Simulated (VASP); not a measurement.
# Tl3Zn (Fm-3m) in VASP: a series of runs

Runs on Tl3Zn. Level: PBEsol. Tasks: single point.

All numbers are computed with VASP 6.6.1; they aren't measurements. Logs are shortened: lines on timing, memory, paths and dates and some standing lists are left out, and cuts for length are marked.

## (1) Starting point

It takes space group Fm-3m (No. 225, cubic). Conventional cell: a = 7.662 Å, b = 7.662 Å, c = 7.662 Å, α = 90.00°, β = 90.00°, γ = 90.00°. Zn (site symmetry m-3m) is surrounded by 8 Tl at 3.32 Å. Around Tl (site symmetry m-3m) lie 8 Tl at 3.32 Å. Around Tl (site symmetry -43m) lie 4 Zn at 3.32 Å and 4 Tl at 3.32 Å.

The cell comes from a database or a generator and needn't be the stable form of this composition.

## (2) Single point, PBEsol

File INCAR:

```
PREC = Accurate
ENCUT = 520
EDIFF = 1E-6
ISMEAR = 1
SIGMA = 0.15
LREAL = F
LASPH = T
NELM = 100
ALGO = Normal
ISIF = 2
LWAVE = F
LCHARG = F
GGA = PS
NBANDS = 34
```

File KPOINTS:

```
Automatic mesh
0
Gamma
  6 6 6
```

File POSCAR:

```
Tl3Zn
1.0
    0.0000000000      3.8311260000      3.8311260000
    3.8311260000      0.0000000000      3.8311260000
    3.8311260000      3.8311260000      0.0000000000
Zn Tl
1 3
Direct
    0.0000000000      0.0000000000      0.0000000000
    0.5000000000      0.5000000000      0.5000000000
    0.2500000000      0.2500000000      0.2500000000
    0.7500000000      0.7500000000      0.7500000000
```

Potentials or basis: VASP PAW PBE potentials, release 64 (Zn, Tl_d).

Started as:

```
> cat potpaw_PBE.64/Zn/POTCAR potpaw_PBE.64/Tl_d/POTCAR > POTCAR
> mpirun -np 1 vasp_std > vasp.out
```

OUTCAR:

```text
PREC = Accurate
   ENCUT = 520
   EDIFF = 1E-6
   ISMEAR = 1
   LREAL = F
   LASPH = T
   NELM = 100
   ISIF = 2
   GGA = PS

 ion  position               nearest neighbor table
   1  0.000  0.000  0.000-   3 3.32   4 3.32   4 3.32   4 3.32   4 3.32   3 3.32   3 3.32   3 3.32

   2  0.500  0.500  0.500-   3 3.32   4 3.32   3 3.32   3 3.32   3 3.32   4 3.32   4 3.32   4 3.32

   3  0.250  0.250  0.250-   1 3.32   2 3.32   1 3.32   1 3.32   1 3.32   2 3.32   2 3.32   2 3.32
                             4 3.83   4 3.83   4 3.83   4 3.83   4 3.83   4 3.83
   4  0.750  0.750  0.750-   1 3.32   2 3.32   2 3.32   2 3.32   2 3.32   1 3.32   1 3.32   1 3.32
                             3 3.83   3 3.83   3 3.83   3 3.83   3 3.83   3 3.83

  LATTYP: Found a face centered cubic cell.
 ALAT       =     7.6622520000

  Lattice vectors:

 A1 = (   0.0000000000,   3.8311260000,   3.8311260000)
 A2 = (   3.8311260000,   0.0000000000,   3.8311260000)
 A3 = (   3.8311260000,   3.8311260000,   0.0000000000)

Analysis of symmetry for initial positions (statically):
=====================================================================
 Subroutine PRICEL returns:
 Original cell was already a primitive cell.

 Routine SETGRP: Setting up the symmetry group for a
 face centered cubic supercell.

 Subroutine GETGRP returns: Found 48 space group operations
 (whereof 48 operations were pure point group operations)
 out of a pool of 48 trial point group operations.

The static configuration has the point symmetry O_h .

Analysis of symmetry for dynamics (positions and initial velocities):
=====================================================================
 Subroutine PRICEL returns:
 Original cell was already a primitive cell.

 Routine SETGRP: Setting up the symmetry group for a
 face centered cubic supercell.

 Subroutine GETGRP returns: Found 48 space group operations
 (whereof 48 operations were pure point group operations)
 out of a pool of 48 trial point group operations.

The dynamic configuration has the point symmetry O_h .

 Subroutine INISYM returns: Found 48 space group operations
 (whereof 48 operations are pure point group operations),
 and found     1 'primitive' translations

----------------------------------------------------------------------------------------

                                     Primitive cell

  volume of cell :     112.4629

  direct lattice vectors                    reciprocal lattice vectors
     0.000000000  3.831126000  3.831126000    -0.130509934  0.130509934  0.130509934
     3.831126000  0.000000000  3.831126000     0.130509934 -0.130509934  0.130509934
     3.831126000  3.831126000  0.000000000     0.130509934  0.130509934 -0.130509934

  length of vectors
     5.418030348  5.418030348  5.418030348     0.226049836  0.226049836  0.226049836

  position of ions in fractional coordinates (direct lattice)
     0.000000000  0.000000000  0.000000000
     0.500000000  0.500000000  0.500000000
     0.250000000  0.250000000  0.250000000
     0.750000000  0.750000000  0.750000000

  ion indices of the primitive-cell ions
   primitive index   ion index
                 1           1
                 2           2
                 3           3
                 4           4

----------------------------------------------------------------------------------------

 KPOINTS: Automatic mesh

Automatic generation of k-mesh.
 Grid dimensions read from file:
 generate k-points for:    6    6    6

 Generating k-lattice:

  Cartesian coordinates                     Fractional coordinates (reciprocal lattice)
    -0.021751656  0.021751656  0.021751656     0.166666667  0.000000000  0.000000000
     0.021751656 -0.021751656  0.021751656     0.000000000  0.166666667  0.000000000
     0.021751656  0.021751656 -0.021751656     0.000000000  0.000000000  0.166666667

  Length of vectors
     0.037674973  0.037674973  0.037674973

  Shift w.r.t. Gamma in fractional coordinates (k-lattice)
     0.000000000  0.000000000  0.000000000

 Subroutine IBZKPT returns following result:
 ===========================================

 Found     16 irreducible k-points:

 Following reciprocal coordinates:
            Coordinates               Weight
  0.000000  0.000000  0.000000      1.000000
  0.166667  0.000000  0.000000      8.000000
  0.333333  0.000000  0.000000      8.000000
  0.500000  0.000000  0.000000      4.000000
  0.166667  0.166667  0.000000      6.000000
  0.333333  0.166667  0.000000     24.000000
[... 8 lines left out ...]
 -0.333333  0.333333  0.166667     24.000000
 -0.333333  0.500000  0.166667     12.000000
   k-points           NKPTS =     16   k-points in BZ     NKDIM =     16   number of bands    NBANDS=     34
   number of dos      NEDOS =    301   number of ions     NIONS =      4
   total plane-waves  NPLWV =  64000
   dimension x,y,z NGX =    40 NGY =   40 NGZ =   40
   dimension x,y,z NGXF=    80 NGYF=   80 NGZF=   80
   ions per type =               1   3
   NGX,Y,Z   is equivalent  to a cutoff of  12.27, 12.27, 12.27 a.u.
   NGXF,Y,Z  is equivalent  to a cutoff of  24.55, 24.55, 24.55 a.u.
 SYSTEM =  unknown system
   PREC   = accura    normal or accurate (medium, high low for compatibility)
   ISTART =      0    job   : 0-new  1-cont  2-samecut
   ICHARG =      2    charge: 1-file 2-atom 10-const
   ISPIN  =      1    spin polarized calculation?
   LNONCOLLINEAR =      F non collinear calculations
   LSORBIT =      F    spin-orbit coupling
   LASPH  =      T    aspherical Exc in radial PAW
   ENCUT  =  520.0 eV  38.22 Ry    6.18 a.u.  10.07 10.07 10.07*2*pi/ulx,y,z
   NELM   =    100;   NELMIN=  2; NELMDL= -5     # of ELM steps
   EDIFF  = 0.1E-05   stopping-criterion for ELM
   LREAL  =      F    real-space projection
   EDIFFG = 0.1E-04   stopping-criterion for IOM
   NSW    =      0    number of steps for IOM
   IBRION =     -1    ionic relax: 0-MD 1-quasi-New 2-CG
   NFREE  =      0    steps in history (QN), initial steepest desc. (CG)
   ISIF   =      2    stress and relaxation
   ISYM   =      2    0-nonsym 1-usesym 2-fastsym
   POTIM  = 0.5000    time-step for ionic-motion
   TEBEG  =    0.0;   TEEND  =   0.0 temperature during run
   PSTRESS=    0.0 pullay stress
   NELECT =      51.0000    total number of electrons
   NUPDOWN=      -1.0000    fix difference up-down
   EMIN   =  10.00;   EMAX   =-10.00  energy-range for DOS
   EFERMI =   0.00;   METHOD = LEGACY
   ISMEAR =     1;   SIGMA  =   0.15  broadening in eV -4-tet -1-fermi 0-gaus
   EFERMI_NEDOS =   21; number of points for ismear=-14 and -15
   IALGO  =     38    algorithm
   IMIX   =      4    mixing-type and parameters
     AMIX     =   0.40;   BMIX     =  1.00
     AMIX_MAG =   1.60;   BMIX_MAG =  1.00
  volume/ion in A,a.u.               =      28.12       189.73
  Fermi-wavevector in a.u.,A,eV,Ry     =   1.257752  2.376807 21.523612  1.581941
  Thomas-Fermi vector in A             =   2.391396
   LORBIT       =      0    0 simple, 1 ext, 2 COOP (PROOUT), +10 PAW based schemes
   GGA     = PS    functional components
   LHFCALC =     F    Hartree Fock is set to
   AEXX    =    0.0000 exact exchange contribution
   IVDW    =     0    specifies the selected vdW correction
   LEPSILON=     F    determine dielectric tensor
   LRPA    =     F    only Hartree local field effects (RPA)
 non-spin polarized calculation
 Methfessel and Paxton  Order N= 1 SIGMA  =   0.15
  energy-cutoff  :      520.00
  volume of cell :      112.46
 maximum number of plane-waves:      3044
   NGX = 21   NGY = 21   NGZ = 21

 number of electron      50.9999999 magnetization

 Free energy of the ion-electron system (eV)
  ---------------------------------------------------
  ext. energy  EPLUGINS =         0.00000000
  ---------------------------------------------------
  free energy    TOTEN  =        -8.67125323 eV

  energy without entropy =       -8.65614356  energy(sigma->0) =       -8.66621667

 E-fermi :   4.7030     XC(G=0): -10.0600

 val. band max:        4.6876266181   @ k =   0.5000   0.0000   0.0000
 cond. band min:       4.7129909648   @ k =  -0.3333   0.1667   0.0000
 fundamental gap:      0.0253643467
 Fermi energy:         4.7029600996

 k-point     1 :       0.0000    0.0000    0.0000
  band No.  band energies     occupation
      1      -6.7965      2.00000
      2      -6.7965      2.00000
      3      -6.7268      2.00000
      4      -6.7268      2.00000
      5      -6.7268      2.00000
      6      -6.5637      2.00000
[... 26 lines left out ...]
     33       6.9043     -0.00000
     34      11.4408      0.00000

 k-point     2 :       0.1667    0.0000    0.0000
  band No.  band energies     occupation
      1      -6.7683      2.00000
      2      -6.7683      2.00000
      3      -6.7603      2.00000
      4      -6.7505      2.00000
      5      -6.7505      2.00000
      6      -6.5358      2.00000
[... 26 lines left out ...]
     33       8.6188      0.00000
     34      12.2018      0.00000

 k-point     3 :       0.3333    0.0000    0.0000
  band No.  band energies     occupation
      1      -6.7915      2.00000
      2      -6.7915      2.00000
      3      -6.7742      2.00000
      4      -6.6907      2.00000
      5      -6.6907      2.00000
      6      -6.4890      2.00000
[... 26 lines left out ...]
     33      10.9087      0.00000
     34      11.5541      0.00000
[... 408 lines left out ...]
 k-point    15 :      -0.3333    0.3333    0.1667
  band No.  band energies     occupation
      1      -6.8120      2.00000
      2      -6.8055      2.00000
      3      -6.7840      2.00000
      4      -6.6693      2.00000
      5      -6.6270      2.00000
      6      -6.5281      2.00000
[... 26 lines left out ...]
     33      12.0024      0.00000
     34      12.0716      0.00000

 k-point    16 :      -0.3333    0.5000    0.1667
  band No.  band energies     occupation
      1      -6.8128      2.00000
      2      -6.8126      2.00000
      3      -6.7849      2.00000
      4      -6.7163      2.00000
      5      -6.5879      2.00000
      6      -6.5409      2.00000
[... 26 lines left out ...]
     33      11.2958      0.00000
     34      11.3463      0.00000

------------------------ aborting loop because EDIFF is reached ----------------------------------------

  FORCE on cell =-STRESS in cart. coord.  units (eV):
  Direction    XX          YY          ZZ          XY          YZ          ZX
  --------------------------------------------------------------------------------------
  -------------------------------------------------------------------------------------
  Total       -1.6171115     -1.6171115     -1.6171115      0.0000000      0.0000000     -0.0000000
  in kB      -23.0378130    -23.0378130    -23.0378130      0.0000000      0.0000000     -0.0000000
  external PRESSURE =     -23.0378130 kB  Pullay stress =       0.0000000 kB

 VOLUME and BASIS-vectors are now :
 -----------------------------------------------------------------------------
  energy-cutoff  :      520.00
  volume of cell :      112.46
      direct lattice vectors                 reciprocal lattice vectors
     0.000000000  3.831126000  3.831126000    -0.130509934  0.130509934  0.130509934
     3.831126000  0.000000000  3.831126000     0.130509934 -0.130509934  0.130509934
     3.831126000  3.831126000  0.000000000     0.130509934  0.130509934 -0.130509934

 POSITION                                       TOTAL-FORCE (eV/Angst)
 -----------------------------------------------------------------------------------
      0.00000      0.00000      0.00000         0.000000     -0.000000     -0.000000
      3.83113      3.83113      3.83113         0.000000     -0.000000     -0.000000
      1.91556      1.91556      1.91556        -0.000000     -0.000000     -0.000000
      5.74669      5.74669      5.74669         0.000000      0.000000      0.000000
 -----------------------------------------------------------------------------------
    total drift:                               -0.000000      0.000000      0.000000

  FREE ENERGIE OF THE ION-ELECTRON SYSTEM (eV)
  ---------------------------------------------------
  free  energy   TOTEN  =        -8.6712532282 eV

  energy  without entropy=       -8.6561435604  energy(sigma->0) =       -8.66621667
```

It took 41 s on 1 thread of Intel Xeon Platinum 8259CL at 2.50GHz (Skylake/Cascade Lake), shared host; peak memory 0.26 GiB.

What came out:

```yaml
Free_energy: -8.6713 eV
Pressure: -2.3 GPa
Band_gap_on_the_k_mesh: none (metal or under the smearing width)
```

Caveat: the PAW data sets were made with another functional, which shifts forces and pressure a little. The run has no spin-orbit coupling, so splittings on Tl are missing.

## (3) Single point, PBEsol

File INCAR:

```
SYSTEM = Tl3Zn
PREC     = Accurate       ! precision mode
ENCUT    = 520            ! plane-wave cutoff, eV
EDIFF    = 1E-6           ! SCF threshold, eV
ISMEAR   = 1              ! smearing method
SIGMA    = 0.15           ! smearing width, eV
LREAL    = .FALSE.        ! projectors in reciprocal space
LASPH    = .TRUE.         ! aspherical terms in the spheres
NELM     = 100            ! most SCF steps
ALGO     = Normal         ! electronic algorithm
ISIF     = 2              ! what is computed and relaxed
LWAVE    = .FALSE.        ! write WAVECAR
LCHARG   = .FALSE.        ! write CHGCAR
GGA      = PS             ! functional
NBANDS   = 34             ! bands
```

File KPOINTS:

```
regular mesh
0
G
  6 6 6
  0 0 0
```

POSCAR is that of step 2.

Potentials or basis: VASP PAW PBE potentials, release 64 (Zn, Tl_d).

Started as:

```
> cat potpaw_PBE.64/Zn/POTCAR potpaw_PBE.64/Tl_d/POTCAR > POTCAR
> mpirun -np 1 vasp_std > vasp.out
```

OUTCAR:

```text
SYSTEM = Tl3Zn
   PREC = Accurate
   ENCUT = 520
   EDIFF = 1E-6
   ISMEAR = 1
   LREAL = .FALSE.
   LASPH = .TRUE.
   NELM = 100
   ISIF = 2
   GGA = PS

 ion  position               nearest neighbor table
   1  0.000  0.000  0.000-   3 3.32   4 3.32   4 3.32   4 3.32   4 3.32   3 3.32   3 3.32   3 3.32

   2  0.500  0.500  0.500-   3 3.32   4 3.32   3 3.32   3 3.32   3 3.32   4 3.32   4 3.32   4 3.32

   3  0.250  0.250  0.250-   1 3.32   2 3.32   1 3.32   1 3.32   1 3.32   2 3.32   2 3.32   2 3.32
                             4 3.83   4 3.83   4 3.83   4 3.83   4 3.83   4 3.83
   4  0.750  0.750  0.750-   1 3.32   2 3.32   2 3.32   2 3.32   2 3.32   1 3.32   1 3.32   1 3.32
                             3 3.83   3 3.83   3 3.83   3 3.83   3 3.83   3 3.83

  LATTYP: Found a face centered cubic cell.
 ALAT       =     7.6622520000

  Lattice vectors:

 A1 = (   0.0000000000,   3.8311260000,   3.8311260000)
 A2 = (   3.8311260000,   0.0000000000,   3.8311260000)
 A3 = (   3.8311260000,   3.8311260000,   0.0000000000)

Analysis of symmetry for initial positions (statically):
=====================================================================
 Subroutine PRICEL returns:
[... 168 lines left out ...]

 val. band max:        4.6876266181   @ k =   0.5000   0.0000   0.0000
 cond. band min:       4.7129909648   @ k =  -0.3333   0.1667   0.0000
 fundamental gap:      0.0253643467
 Fermi energy:         4.7029600996

 k-point     1 :       0.0000    0.0000    0.0000
  band No.  band energies     occupation
      1      -6.7965      2.00000
      2      -6.7965      2.00000
      3      -6.7268      2.00000
      4      -6.7268      2.00000
      5      -6.7268      2.00000
      6      -6.5637      2.00000
[... 581 lines left out ...]
     33      11.2958      0.00000
     34      11.3463      0.00000

------------------------ aborting loop because EDIFF is reached ----------------------------------------

  FORCE on cell =-STRESS in cart. coord.  units (eV):
  Direction    XX          YY          ZZ          XY          YZ          ZX
  --------------------------------------------------------------------------------------
  -------------------------------------------------------------------------------------
  Total       -1.6171115     -1.6171115     -1.6171115      0.0000000      0.0000000     -0.0000000
  in kB      -23.0378130    -23.0378130    -23.0378130      0.0000000      0.0000000     -0.0000000
  external PRESSURE =     -23.0378130 kB  Pullay stress =       0.0000000 kB

 VOLUME and BASIS-vectors are now :
 -----------------------------------------------------------------------------
  energy-cutoff  :      520.00
  volume of cell :      112.46
      direct lattice vectors                 reciprocal lattice vectors
     0.000000000  3.831126000  3.831126000    -0.130509934  0.130509934  0.130509934
     3.831126000  0.000000000  3.831126000     0.130509934 -0.130509934  0.130509934
     3.831126000  3.831126000  0.000000000     0.130509934  0.130509934 -0.130509934

 POSITION                                       TOTAL-FORCE (eV/Angst)
 -----------------------------------------------------------------------------------
      0.00000      0.00000      0.00000         0.000000     -0.000000     -0.000000
      3.83113      3.83113      3.83113         0.000000     -0.000000     -0.000000
      1.91556      1.91556      1.91556        -0.000000     -0.000000     -0.000000
      5.74669      5.74669      5.74669         0.000000      0.000000      0.000000
 -----------------------------------------------------------------------------------
    total drift:                               -0.000000      0.000000      0.000000

  FREE ENERGIE OF THE ION-ELECTRON SYSTEM (eV)
  ---------------------------------------------------
  free  energy   TOTEN  =        -8.6712532282 eV

  energy  without entropy=       -8.6561435604  energy(sigma->0) =       -8.66621667
```

OSZICAR:

```text
N       E                     dE             d eps       ncg     rms          rms(c)
DAV:   1     0.341301880584E+03    0.34130E+03   -0.25848E+04  1088   0.157E+03
DAV:   2     0.719447232135E+01   -0.33411E+03   -0.32120E+03  1092   0.361E+02
DAV:   3    -0.860305941914E+01   -0.15798E+02   -0.15583E+02  1226   0.804E+01
DAV:   4    -0.883945473730E+01   -0.23640E+00   -0.23580E+00  1198   0.854E+00
DAV:   5    -0.884274937611E+01   -0.32946E-02   -0.32944E-02  1220   0.108E+00    0.384E+00
DAV:   6    -0.869153772475E+01    0.15121E+00   -0.54686E-01  1214   0.864E+00    0.265E+00
DAV:   7    -0.867425149472E+01    0.17286E-01   -0.56614E-02  1180   0.218E+00    0.147E+00
DAV:   8    -0.867152897251E+01    0.27225E-02   -0.78960E-03  1246   0.729E-01    0.317E-01
DAV:   9    -0.867125653765E+01    0.27243E-03   -0.18049E-03  1218   0.284E-01    0.204E-02
DAV:  10    -0.867125095186E+01    0.55858E-05   -0.10075E-04  1174   0.111E-01    0.148E-02
DAV:  11    -0.867125263472E+01   -0.16829E-05   -0.14986E-05  1206   0.290E-02    0.320E-03
DAV:  12    -0.867125322823E+01   -0.59351E-06   -0.15197E-06   710   0.867E-03
   1 F= -.86712532E+01 E0= -.86662167E+01  d E =-.151097E-01
```

Run time: 41 s. Hardware: 1 thread of Intel Xeon Platinum 8259CL at 2.50GHz (Skylake/Cascade Lake), shared host; peak memory 0.26 GiB.

Results:

- Free energy: -8.6713 eV
- Pressure: -2.3 GPa
- Band gap on the k mesh: none (metal or under the smearing width)

Levels at points of the mesh, in eV from the Fermi level:
| k point | band 24 | band 25 | band 26 | band 27 | band 28 | band 29 |
| --- | --- | --- | --- | --- | --- | --- |
| (0.00, 0.00, 0.00) | 0.30 | 0.98 | 0.98 | 0.98 | 1.32 | 1.32 |
| (0.50, 0.00, 0.00) | -1.89 | -0.02 | -0.02 | 0.59 | 0.59 | 3.45 |
| (0.50, 0.50, 0.00) | -2.79 | -2.18 | -2.18 | 4.44 | 4.68 | 5.22 |

Caveat: the PAW data sets were made with another functional, which shifts forces and pressure a little. Spin-orbit coupling is left out, which matters for the levels of Tl.
